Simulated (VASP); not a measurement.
# Si (P6/mmm) in VASP: a series of runs

The runs below take Si through single point, with PBEsol.

All numbers are computed with VASP 6.6.1; they aren't measurements. Logs are shortened: lines on timing, memory, paths and dates and some standing lists are left out, and cuts for length are marked.

### Step 1. The structure

The structure is hexagonal, space group P6/mmm (No. 191). The conventional cell has a = 2.461 Å, b = 2.461 Å, c = 2.356 Å, α = 90.00°, β = 90.00°, γ = 120.00°. Si (site symmetry 6/mmm) has 8 Si at 2.36 to 2.46 Å as nearest neighbours.

This isn't the form of Si at room conditions, which is diamond.

### Step 2. Single point, PBEsol

INCAR reads:

```
SYSTEM = Si
PREC = Accurate ; ENCUT = 520
EDIFF = 1E-6 ; ISMEAR = 1
SIGMA = 0.1 ; LREAL = .False.
LASPH = .True. ; NELM = 100
ALGO = Normal ; ISIF = 2
LWAVE = .False. ; LCHARG = .True.
GGA = PS ; LELF = .True.
LVHAR = .True. ; NBANDS = 8
```

KPOINTS reads:

```
Automatic mesh
0
Gamma
  12 12 11
  0 0 0
```

POSCAR reads:

```
Si
1.0
    2.4606791214      0.0000000000      0.0000000000
   -1.2303395607      2.1310106297      0.0000000000
    0.0000000000      0.0000000000      2.3563437888
Si
1
Direct
    0.0000000000      0.0000000000      0.0000000000
```

Potentials or basis: VASP PAW PBE potentials, release 64 (Si).

The run is started by

```sh
$ cat potpaw_PBE.64/Si/POTCAR > POTCAR
$ mpirun -np 1 vasp_std > vasp.out
```

OUTCAR:

```text
SYSTEM = Si
   PREC = Accurate
   ENCUT = 520
   EDIFF = 1E-6
   ISMEAR = 1
   LREAL = .False.
   LASPH = .True.
   NELM = 100
   ISIF = 2
   GGA = PS

 ion  position               nearest neighbor table
   1  0.000  0.000  0.000-

  LATTYP: Found a hexagonal cell.
 ALAT       =     2.4606791214
 C/A-ratio  =     0.9575989686

  Lattice vectors:

 A1 = (   2.4606791214,   0.0000000000,   0.0000000000)
 A2 = (  -1.2303395607,   2.1310106297,   0.0000000000)
 A3 = (   0.0000000000,   0.0000000000,   2.3563437888)

Analysis of symmetry for initial positions (statically):
=====================================================================
 Subroutine PRICEL returns:
 Original cell was already a primitive cell.

 Routine SETGRP: Setting up the symmetry group for a
 hexagonal supercell.

 Subroutine GETGRP returns: Found 24 space group operations
 (whereof 24 operations were pure point group operations)
 out of a pool of 24 trial point group operations.

The static configuration has the point symmetry D_6h.

Analysis of symmetry for dynamics (positions and initial velocities):
=====================================================================
 Subroutine PRICEL returns:
 Original cell was already a primitive cell.

 Routine SETGRP: Setting up the symmetry group for a
 hexagonal supercell.

 Subroutine GETGRP returns: Found 24 space group operations
 (whereof 24 operations were pure point group operations)
 out of a pool of 24 trial point group operations.

The dynamic configuration has the point symmetry D_6h.

 Subroutine INISYM returns: Found 24 space group operations
 (whereof 24 operations are pure point group operations),
 and found     1 'primitive' translations

----------------------------------------------------------------------------------------

                                     Primitive cell

  volume of cell :      12.3560

  direct lattice vectors                    reciprocal lattice vectors
     2.460679121  0.000000000  0.000000000     0.406391874  0.234630458  0.000000000
    -1.230339561  2.131010630  0.000000000     0.000000000  0.469260916  0.000000000
     0.000000000  0.000000000  2.356343789     0.000000000  0.000000000  0.424386291

  length of vectors
     2.460679121  2.460679121  2.356343789     0.469260916  0.469260916  0.424386291

  position of ions in fractional coordinates (direct lattice)
     0.000000000  0.000000000  0.000000000

  ion indices of the primitive-cell ions
   primitive index   ion index
                 1           1

----------------------------------------------------------------------------------------

 KPOINTS: Automatic mesh

Automatic generation of k-mesh.
 Grid dimensions read from file:
 generate k-points for:   12   12   11

 Generating k-lattice:

  Cartesian coordinates                     Fractional coordinates (reciprocal lattice)
     0.033865990  0.019552538  0.000000000     0.083333333 -0.000000000  0.000000000
     0.000000000  0.039105076  0.000000000     0.000000000  0.083333333  0.000000000
     0.000000000  0.000000000  0.038580572     0.000000000  0.000000000  0.090909091

  Length of vectors
     0.039105076  0.039105076  0.038580572

  Shift w.r.t. Gamma in fractional coordinates (k-lattice)
     0.000000000  0.000000000  0.000000000

 Subroutine IBZKPT returns following result:
 ===========================================

 Found    114 irreducible k-points:

 Following reciprocal coordinates:
            Coordinates               Weight
  0.000000  0.000000  0.000000      1.000000
  0.083333  0.000000  0.000000      6.000000
  0.166667  0.000000  0.000000      6.000000
  0.250000  0.000000  0.000000      6.000000
  0.333333  0.000000  0.000000      6.000000
  0.416667  0.000000  0.000000      6.000000
[... 16 lines left out ...]
  0.250000  0.000000  0.090909     12.000000
  0.333333  0.000000  0.090909     12.000000
 [... further k-points ...]
   k-points           NKPTS =    114   k-points in BZ     NKDIM =    114   number of bands    NBANDS=      8
   number of dos      NEDOS =    301   number of ions     NIONS =      1
   total plane-waves  NPLWV =   5832
   dimension x,y,z NGX =    18 NGY =   18 NGZ =   18
   dimension x,y,z NGXF=    36 NGYF=   36 NGZF=   36
   ions per type =               1
   NGX,Y,Z   is equivalent  to a cutoff of  12.16, 12.16, 12.70 a.u.
   NGXF,Y,Z  is equivalent  to a cutoff of  24.32, 24.32, 25.40 a.u.
 SYSTEM =  Si
   PREC   = accura    normal or accurate (medium, high low for compatibility)
   ISTART =      0    job   : 0-new  1-cont  2-samecut
   ICHARG =      2    charge: 1-file 2-atom 10-const
   ISPIN  =      1    spin polarized calculation?
   LNONCOLLINEAR =      F non collinear calculations
   LSORBIT =      F    spin-orbit coupling
   LASPH  =      T    aspherical Exc in radial PAW
   ENCUT  =  520.0 eV  38.22 Ry    6.18 a.u.   4.58  4.58  4.38*2*pi/ulx,y,z
   NELM   =    100;   NELMIN=  2; NELMDL= -5     # of ELM steps
   EDIFF  = 0.1E-05   stopping-criterion for ELM
   LREAL  =      F    real-space projection
   EDIFFG = 0.1E-04   stopping-criterion for IOM
   NSW    =      0    number of steps for IOM
   IBRION =     -1    ionic relax: 0-MD 1-quasi-New 2-CG
   NFREE  =      0    steps in history (QN), initial steepest desc. (CG)
   ISIF   =      2    stress and relaxation
   ISYM   =      2    0-nonsym 1-usesym 2-fastsym
   POTIM  = 0.5000    time-step for ionic-motion
   TEBEG  =    0.0;   TEEND  =   0.0 temperature during run
   PSTRESS=    0.0 pullay stress
   NELECT =       4.0000    total number of electrons
   NUPDOWN=      -1.0000    fix difference up-down
   EMIN   =  10.00;   EMAX   =-10.00  energy-range for DOS
   EFERMI =   0.00;   METHOD = LEGACY
   ISMEAR =     1;   SIGMA  =   0.10  broadening in eV -4-tet -1-fermi 0-gaus
   EFERMI_NEDOS =   21; number of points for ismear=-14 and -15
   IALGO  =     38    algorithm
   IMIX   =      4    mixing-type and parameters
     AMIX     =   0.40;   BMIX     =  1.00
     AMIX_MAG =   1.60;   BMIX_MAG =  1.00
  volume/ion in A,a.u.               =      12.36        83.38
  Fermi-wavevector in a.u.,A,eV,Ry     =   1.124092  2.124225 17.192079  1.263582
  Thomas-Fermi vector in A             =   2.260762
   LORBIT       =      0    0 simple, 1 ext, 2 COOP (PROOUT), +10 PAW based schemes
   GGA     = PS    functional components
   LHFCALC =     F    Hartree Fock is set to
   AEXX    =    0.0000 exact exchange contribution
   IVDW    =     0    specifies the selected vdW correction
   LEPSILON=     F    determine dielectric tensor
   LRPA    =     F    only Hartree local field effects (RPA)
 non-spin polarized calculation
 Methfessel and Paxton  Order N= 1 SIGMA  =   0.10
  energy-cutoff  :      520.00
  volume of cell :       12.36
 maximum number of plane-waves:       346
   NGX =  9   NGY =  9   NGZ =  9

 number of electron       4.0000000 magnetization

 Free energy of the ion-electron system (eV)
  ---------------------------------------------------
  ext. energy  EPLUGINS =         0.00000000
  ---------------------------------------------------
  free energy    TOTEN  =        -5.36474874 eV

  energy without entropy =       -5.36518841  energy(sigma->0) =       -5.36489530

 E-fermi :  12.0429     XC(G=0): -11.8330

 val. band max:       11.9223408876   @ k =   0.3333   0.2500   0.4545
 cond. band min:      12.1081316253   @ k =   0.4167   0.0000   0.4545
 fundamental gap:      0.1857907377
 Fermi energy:        12.0428539001

 k-point     1 :       0.0000    0.0000    0.0000
  band No.  band energies     occupation
      1      -3.7513      2.00000
      2      19.4558      0.00000
      3      20.6791      0.00000
      4      24.7809      0.00000
      5      24.7809      0.00000
      6      25.2087      0.00000
      7      25.2087      0.00000
      8      31.0016      0.00000

 k-point     2 :       0.0833    0.0000    0.0000
  band No.  band energies     occupation
      1      -3.5295      2.00000
      2      19.0251      0.00000
      3      20.8635      0.00000
      4      22.2091      0.00000
      5      22.9310      0.00000
      6      25.9820      0.00000
      7      27.4348      0.00000
      8      33.2222      0.00000

 k-point     3 :       0.1667    0.0000    0.0000
  band No.  band energies     occupation
      1      -2.8657      2.00000
      2      16.7144      0.00000
      3      20.5076      0.00000
      4      21.2602      0.00000
      5      21.4166      0.00000
      6      26.0583      0.00000
      7      30.2264      0.00000
      8      36.1607      0.00000

 k-point     4 :       0.2500    0.0000    0.0000
  band No.  band energies     occupation
      1      -1.7649      2.00000
      2      13.2658     -0.00000
      3      19.8597      0.00000
      4      19.9622      0.00000
      5      22.3381      0.00000
      6      26.5413      0.00000
      7      33.3590      0.00000
      8      35.1127      0.00000

 k-point     5 :       0.3333    0.0000    0.0000
  band No.  band energies     occupation
      1      -0.2356      2.00000
      2       9.8838      2.00000
      3      19.0371      0.00000
      4      19.3444      0.00000
      5      23.6249      0.00000
      6      27.6855      0.00000
      7      32.3065      0.00000
      8      36.5378      0.00000
[... 177 lines left out ...]
 k-point    22 :       0.1667    0.0000    0.0909
  band No.  band energies     occupation
      1      -2.6535      2.00000
      2      16.0627      0.00000
      3      18.6143      0.00000
      4      21.4336      0.00000
      5      23.0796      0.00000
      6      27.4284      0.00000
      7      30.3675      0.00000
      8      35.3455      0.00000

 k-point    23 :       0.2500    0.0000    0.0909
  band No.  band energies     occupation
      1      -1.5540      2.00000
      2      13.3652     -0.00000
      3      18.1958      0.00000
      4      20.1379      0.00000
      5      22.4412      0.00000
      6      28.5394      0.00000
      7      33.0693      0.00000
      8      33.4619      0.00000

 k-point    24 :       0.3333    0.0000    0.0909
  band No.  band energies     occupation
      1      -0.0266      2.00000
      2      10.0605      2.00000
      3      18.5574      0.00000
      4      19.2142      0.00000
      5      22.4502      0.00000
      6      29.8198      0.00000
      7      30.4224      0.00000
      8      36.4216      0.00000

 [... further k-points ...]
[... 5 lines left out ...]
  --------------------------------------------------------------------------------------
  -------------------------------------------------------------------------------------
  Total        2.3096354      2.3096354      2.3892368      0.0000000      0.0000000      0.0000000
  in kB      299.4847804    299.4847804    309.8064997      0.0000000      0.0000000      0.0000000
  external PRESSURE =     302.9253535 kB  Pullay stress =       0.0000000 kB

 VOLUME and BASIS-vectors are now :
 -----------------------------------------------------------------------------
  energy-cutoff  :      520.00
  volume of cell :       12.36
      direct lattice vectors                 reciprocal lattice vectors
     2.460679121  0.000000000  0.000000000     0.406391874  0.234630458  0.000000000
    -1.230339561  2.131010630  0.000000000     0.000000000  0.469260916  0.000000000
     0.000000000  0.000000000  2.356343789     0.000000000  0.000000000  0.424386291

 POSITION                                       TOTAL-FORCE (eV/Angst)
 -----------------------------------------------------------------------------------
      0.00000      0.00000      0.00000        -0.000000      0.000000      0.000000
 -----------------------------------------------------------------------------------
    total drift:                                0.000000      0.000000      0.000000

  FREE ENERGIE OF THE ION-ELECTRON SYSTEM (eV)
  ---------------------------------------------------
  free  energy   TOTEN  =        -5.3647487393 eV

  energy  without entropy=       -5.3651884122  energy(sigma->0) =       -5.36489530
```

It took 4.2 s on 1 thread of Intel Xeon Platinum 8488C (Sapphire Rapids), shared host; peak memory 0.11 GiB.

What came out:

* Free energy: -5.3647 eV
* Pressure: 30.3 GPa
* Band gap on the k mesh: none (metal or under the smearing width)

Levels at points of the mesh, in eV from the Fermi level:
| k point | band 1 | band 2 | band 3 | band 4 | band 5 |
| --- | --- | --- | --- | --- | --- |
| (0.00, 0.00, 0.00) | -15.79 | 7.41 | 8.64 | 12.74 | 12.74 |
| (0.50, 0.00, 0.00) | -7.99 | -7.97 | 6.26 | 6.80 | 14.85 |

Caveat: the pressure on the cell as given is tens of GPa; the PAW data sets were made with another functional, which shifts forces and pressure a little.

(Continued in part 2 of 2.)
